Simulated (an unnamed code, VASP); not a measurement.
# Cross-check of ZrSe2 between VASP and the unnamed code, part 2 of 2

Wanted: the spread between two codes on one cell, functional and k mesh. The cell is taken from a series of runs on this material, whose earlier steps may have relaxed, scaled, displaced or heated it; both programs get it as it stands.

VASP 6.6.1 and the unnamed code.

So far: Starting point; VASP: zone-centre phonons, PBE with D3(BJ).

### Step 3. The unnamed code: zone-centre phonons, PBE with D3(BJ)

Level of this step: the unnamed code beside VASP: Kohn-Sham DFT, plane waves, PBE with D3(BJ) (unnamed code).

The unnamed code runs on its default PAW (the set named soft_2) files.

The same cell, functional, mesh and smearing now go to the unnamed code, which takes its cutoff from its data sets.

File input.yaml:

```yaml
crystal:
  lattice:
    - [3.7376549266, 0.0, 0.0]
    - [-1.8688274633, 3.2369041171, 0.0]
    - [0.0, 0.0, 6.0356292738]
  atoms:
    - { symbol: Zr, position: [0.0, 0.0, 0.0] }
    - { symbol: Se, position: [0.3333333333, 0.6666666667, 0.2646149841] }
    - { symbol: Se, position: [0.6666666667, 0.3333333333, 0.7353850159] }
kpoints:
  mp_grid: { grid: [9, 9, 6] }
hamiltonian:
  xc: pbe
  dispersion: d3bj
scf:
  occupations: { method: gaussian, width: 0.02 }
output:
  eigenvalues: true
phonons:
  method: dfpt
```

Run with:

```bash
$ dft run input.yaml --threads 4 --pin off --max-ram 16384MiB --backend cpu --events-out ev --progress --plain --runs-dir out
```

Numbers of over 12 decimals in the logs are rounded to 6 here.

What it wrote:

```text
Engine: dft, aarch64-unknown-linux-gnu
Pseudopotentials: kind: paw
Pseudopotential: Zr, paw, valence charge 12, recommended cutoff 420 eV (normal), Zr.paw
Pseudopotential: Se, paw, valence charge 16, recommended cutoff 420 eV (normal), Se.paw
Functional definition: PBE
  parameter kappa = 0.804
  parameter beta = 0.066725
  exchange = pbe_x(kappa = kappa, mu = beta*pi^2/3)
  correlation = pbe_c(beta = beta)
Crystal: 3 atoms, lattice volume = 73.022 Å³
Basis set: ecut = 420 eV, 1413 PW (Γ), exchange–correlation on 50×50×90 points (8 copies of the dense FFT grid, shifted against one another)
Bands: 27, of which v1, the nominal top of the filled ones, is band 22 counted from 1 (21 counted from 0)
Symmetry: 12 space group operations
k-points: 140 of 486 (irreducible under 2 space group operations, time reversal used)
Non-local potential: Zr, projectors of the file, l = 0: 3, l = 1: 2, l = 2: 2, l = 3: 2
Non-local potential: Se, projectors of the file, l = 0: 2, l = 1: 2, l = 2: 3, l = 3: 1
PAW form: soft (Blöchl's): semilocal exchange-correlation on the pseudo side does not see the compensation charge
PAW one-centre angular grid: Zr, 590 points (default); XC on 64 Gauss nodes
PAW one-centre angular grid: Se, 590 points (default); XC on 64 Gauss nodes
Initial density: superposition of atomic densities (neutral atoms: chi_scale 0, normalization atom), corrected by the library's trained network
Initial wavefunctions: pseudopotential atomic-orbital guess
Functional: x = pbe(κ = 0.804, μ = 0.219515), c = pbe(β = 0.066725)
SCF iter   1: F=—  HF=-15127.215983 eV  |F-HF|=—  |Δ(HF+E_count)|=         —  Δρ=1.35e-3  dr2=2.30e-3  ethr=1.77e-3  ⟨swp⟩=6.1  Hψ=14777  notcnv=0
preconditioner: auto → Resta (q_TF=auto, 2.507 Å⁻¹)  ε∞=5.7  [insulator: Δε(μ)=0.094 eV  Ē_g=8.003 eV  σ=0.020 eV  W_gap=1.00  n_scr=22 (ndim 8)  ℏωp=17.4 eV  f_vac=0.031  D(μ)=0.00/eV (n_scr^D=0)  ε∞_Penn≈5.7]
SCF iter   2: F=—  HF=-15127.216019 eV  |F-HF|=—  |Δ(HF+E_count)|=   3.66e-5  Δρ=6.89e-4  dr2=1.90e-4  ethr=5.23e-6  ⟨swp⟩=2.0  Hψ=8286  notcnv=0  defer=134
SCF iter   3: F=—  HF=-15127.216116 eV  |F-HF|=—  |Δ(HF+E_count)|=   9.65e-5  Δρ=3.57e-4  dr2=6.40e-5  ethr=4.32e-7  ⟨swp⟩=2.9  Hψ=6639  notcnv=0  defer=135
SCF iter   4: F=—  HF=-15127.216170 eV  |F-HF|=—  |Δ(HF+E_count)|=   5.43e-5  Δρ=6.69e-5  dr2=4.29e-6  ethr=1.45e-7  ⟨swp⟩=2.0  Hψ=4764  notcnv=0  defer=135
SCF iter   5: F=—  HF=-15127.216173 eV  |F-HF|=—  |Δ(HF+E_count)|=   2.64e-6  Δρ=2.48e-5  dr2=6.19e-7  ethr=9.75e-9  ⟨swp⟩=2.5  Hψ=6249  notcnv=0  defer=135
SCF iter   6: F=—  HF=-15127.216173 eV  |F-HF|=—  |Δ(HF+E_count)|=   3.18e-7  Δρ=6.18e-6  dr2=2.52e-8  ethr=1.41e-9  ⟨swp⟩=2.8  Hψ=6422  notcnv=0  defer=135
SCF iter   7: F=—  HF=-15127.216173 eV  |F-HF|=—  |Δ(HF+E_count)|=   3.97e-8  Δρ=1.05e-6  dr2=1.10e-9  ethr=5.74e-11  ⟨swp⟩=2.0  Hψ=4777  notcnv=0  defer=135
SCF iter   8: F=—  HF=-15127.216173 eV  |F-HF|=—  |Δ(HF+E_count)|=   1.72e-9  Δρ=2.66e-7  dr2=5.04e-11  ethr=2.51e-12  ⟨swp⟩=2.0  Hψ=4764  notcnv=0  defer=135
SCF iter   9: F=-15127.216173 eV  HF=-15127.216173 eV  |F-HF|=0.00e0  |Δ(HF+E_count)|=  1.09e-10  Δρ=5.07e-8  dr2=2.24e-12  ethr=1.00e-12  ⟨swp⟩=8.9  Hψ=17621  notcnv=0
SCF 1 converged in 9 iterations: F = -15127.216173 eV  dr2 = 2.24e-12
  greatest PAW one-centre occupation: 1.000 electrons in one spin orbital (limit 2), on the Se atom at site 2 (counted from 0), in its partial waves of l = 2
DFPT response loops at Γ: preconditioner auto → Kerker (q_TF=auto, 2.507 Å⁻¹) (partly filled bands, converged f_vac=0.032); β = 1.00, the filter's whole step (`scf.mixing.beta` (0.50) is not read by the response loops under this deck's `scf.mixing.preconditioner`; to damp them name `kerker` or `kerker_dos`, under which they read `scf.mixing.beta`, and type it under 1.00, their step now; both keys bind the ground state too); Broyden in place of MSR1
SCF converged after 9 iterations
Free energy (F): -15127.216173 eV
Harris-Foulkes:  -15127.216173 eV  (|F-HF|=0.00e0)
Internal energy: -15127.216169 eV  (E = F + TS)
E sigma→0 (E₀):  -15127.216171 eV
Entropy (-TS):   -0.000004 eV (-0.001 meV/atom)
Fermi energy:    9.771614 eV
--- Per-component energies (eV) ---
  E_band       = -861.639461
  E_kinetic    = 571.269460
  E_local      = -5596.614603  (includes V_loc(G=0)·N_el)
  E_nonlocal   = -1113.945949
  E_hartree    = 2653.676377
  E_xc         = -371.662343
  E_vxc        = -389.315660  (∫ρ·V_xc dr)
  E_paw        = -6775.324289  (= ΣΔE_a)
  E_vpaw       = 359.615686  (= ΣTr[D̂ρ^β])
  E_aug_tail   = -0.001161  (compensation charges beyond the density's cutoff)
  E_ewald      = -4493.397326
  E_disp       = -1.216336  (pairwise vdW)
  E_smearing   = -0.000004  (= −TS)
  E_closure    = -0.000000  (closes the sum)
  Σ components = -15127.216173   (vs F -15127.216173, Δ=0.00e0)
--- Band table (eV; the first three rows and the last of 140) ---
  k-point 0: bands = [... 18 lower, 6.9798, 9.6318, 9.6318, 9.7391, 10.6839, 10.6839, 10.9727, 13.7043, ... 1 higher]
  k-point 1: bands = [... 18 lower, 6.9987, 9.0671, 9.5619, 9.5619, 10.6741, 10.6741, 11.2344, 13.8395, ... 1 higher]
  k-point 2: bands = [... 18 lower, 7.0385, 7.9384, 9.4276, 9.4276, 10.6538, 10.6538, 11.4289, 14.1213, ... 1 higher]
  k-point 139: bands = [... 18 lower, 7.1598, 7.2244, 7.5052, 8.1206, 11.1217, 11.2354, 12.5041, 13.7029, ... 1 higher]
--- Phonons (Γ-DFPT): 4 representative perturbations + reference, on 140 of 486 k-points (Σ response iterations 12) ---
  k mesh reduced under 2 symmetry operations, with k and −k counted as one. Each operation leaves every solved perturbation unchanged. A smaller set is not used because it would not reduce the number of displacements times k-points to solve
  ASR residual: 1.276e-4 → 0.000e0 eV/Å²; symmetrization residual: 2.401e-5 eV/Å²
  pairwise dispersion correction: d3bj (s6 = 1.0, s8 = 0.7875, a1 = 0.4289, a2_bohr = 4.4407), with the weights of each atom's references fixed at the reference crystal's, and the forces and stress that the weights' published response gives there kept as a pressure on the atom's counted neighbours (hamiltonian.dispersion)
  ASR residual per site (eV/Å²): 4.22e-5 1.28e-4 1.28e-4
  Γ frequencies (cm⁻¹): 0.00 0.00 0.00 102.81 102.81 143.94 143.94 195.27 248.33
  non-analytic LO–TO correction: not included (Born effective charges unavailable; polar crystals: no LO–TO splitting at Γ)
```

Run time: 35 s. Hardware: 4 threads of Arm Neoverse V1, shared host; peak memory 1.2 GiB.

In the SCF lines HF is the Harris–Foulkes energy and dr2 the Hartree energy of the density residual, in eV; the loop may stop once dr2 is under the threshold and the program's other checks hold. Hψ counts applications of the Hamiltonian.

### Step 4. Side by side

Known differences besides the potentials themselves: the data sets hold 44 valence electrons in the unnamed code (on its default PAW (the set named soft_2) files) and 24 in VASP; the cutoff is 420 eV in the unnamed code and 500 eV in VASP; the unnamed code takes the dispersion share of the force constants at frozen C6 weights, VASP differentiates the full forces; VASP uses finite displacements, the unnamed code perturbation theory. Total energies have different zeros and are not compared.

The two programs side by side:

| quantity | unnamed code | VASP | difference |
| --- | --- | --- | --- |
| optical mode 1 to 2 (cm⁻¹) | 102.8 | 103.9 | -1.03 % |
| optical mode 3 to 4 (cm⁻¹) | 143.9 | 144.3 | -0.26 % |
| optical mode 5 (cm⁻¹) | 195.3 | 195.5 | -0.11 % |
| optical mode 6 (cm⁻¹) | 248.3 | 249.0 | -0.25 % |

Modes are paired by rising frequency, not by their patterns, so a pair may set unlike modes beside each other; they are those without the splitting of longitudinal modes.

### Step 5. Results

* r.m.s. difference of the optical zone-centre modes, each program's sorted by frequency (zone-centre phonons, PBE with D3(BJ)): 0.71 cm⁻¹
* difference in optical mode 1 to 2 (zone-centre phonons, PBE with D3(BJ)): -1.0 %

The r.m.s. difference of the optical zone-centre modes, each program's sorted by frequency is 0.71 cm⁻¹ (zone-centre phonons, PBE with D3(BJ)). The data sets hold unlike numbers of valence electrons (44 in the unnamed code and 24 in VASP), so part of the differences may come from the potentials. Among the rows given in per cent, the largest difference of the zone-centre phonons, PBE with D3(BJ) pair is in optical mode 1 to 2, -1.0 %. How closely two codes agree says nothing of how well the functional describes the real material.

[Lines on the potential files, build, host, timing and source positions are cut from VASP's logs without a mark.]

[Logs are printed without paths, hosts, clocks, repeated set-up lines and the standing remarks that a program may print on its own settings, such as how far it seeks lower states.]

[Hosts, paths, dates, database ids (printed as entryN), source tags and the programs' standing remarks are cut or masked in the printed files.]

[VASP runs that did not converge can be left out without a line of their own.]
